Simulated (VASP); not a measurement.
A run of VASP 6.6.1 is set up as follows.

INCAR

```
  ALGO = Normal
  EDIFF = 1E-6
  ENCUT = 520
  GGA = PE
  GGA_COMPAT = False
  ISIF = 2
  ISMEAR = 1
  KPAR = 4
  LASPH = True
  LCHARG = False
  LMAXMIX = 4
  LORBIT = 11
  LREAL = False
  LSORBIT = True
  LWAVE = False
  MAGMOM = 0 0 0 0 0 0 0 0 0 0 0 0 0 0 0 0 0 0
  NBANDS = 64
  NELM = 80
  PREC = Accurate
  SIGMA = 0.1
```

KPOINTS

```
k-points
0
Gamma
  8 8 4
```

The input POSCAR:

```
P2W                                     
1.0
    1.5761567444     -5.5677125937      0.0000000000
    1.5761567444      5.5677125937      0.0000000000
    0.0000000000      0.0000000000      4.9560510856
  P               W             
     4     2
Direct
     0.5701372618226079    0.4298627381773922    0.1171639430585423
     0.4298627381773922    0.5701372618226079    0.6171639430585423
     0.7029190471508829    0.2970809528491171    0.7995064758495034
     0.2970809528491171    0.7029190471508829    0.2995064758495035
     0.9069092116710595    0.0930907883289404    0.0003295810919559
     0.0930907883289404    0.9069092116710595    0.5003295810919559
```

The input KPOINTS_OPT:

```
explicit points
258
Reciprocal
 0.0000000000  0.0000000000  0.0000000000 1
 0.0192933311  0.0192933311  0.0000000000 1
 0.0385866621  0.0385866621  0.0000000000 1
 0.0578799932  0.0578799932  0.0000000000 1
 0.0771733242  0.0771733242  0.0000000000 1
 0.0964666553  0.0964666553  0.0000000000 1
[... 250 lines left out ...]
-0.5000000000  0.5000000000  0.5277028300 1
-0.5000000000  0.5000000000  0.4722971700 1
```

Potentials or basis: VASP PAW PBE potentials, release 64 (P, W_sv).

Launch:

```bash
$ cat potpaw_PBE.64/P/POTCAR potpaw_PBE.64/W_sv/POTCAR > POTCAR
$ mpirun -np 4 vasp_ncl > vasp.out
```

Question: Estimate the pressure.

Answer: 5.7 GPa.

Question: What does it give for the largest force?

Answer: 0.144 eV/Å.

Stress tensor (GPa, compression positive):
```
5.82 0.00 0.00
0.00 5.76 0.00
0.00 0.00 5.57
```

Timing: the PBE band structure with spin-orbit coupling behind this (6 atoms in its input) took 17 min on 4 MPI ranks of Intel Xeon 6975P-C (Granite Rapids). The host was shared, so the time is rough.
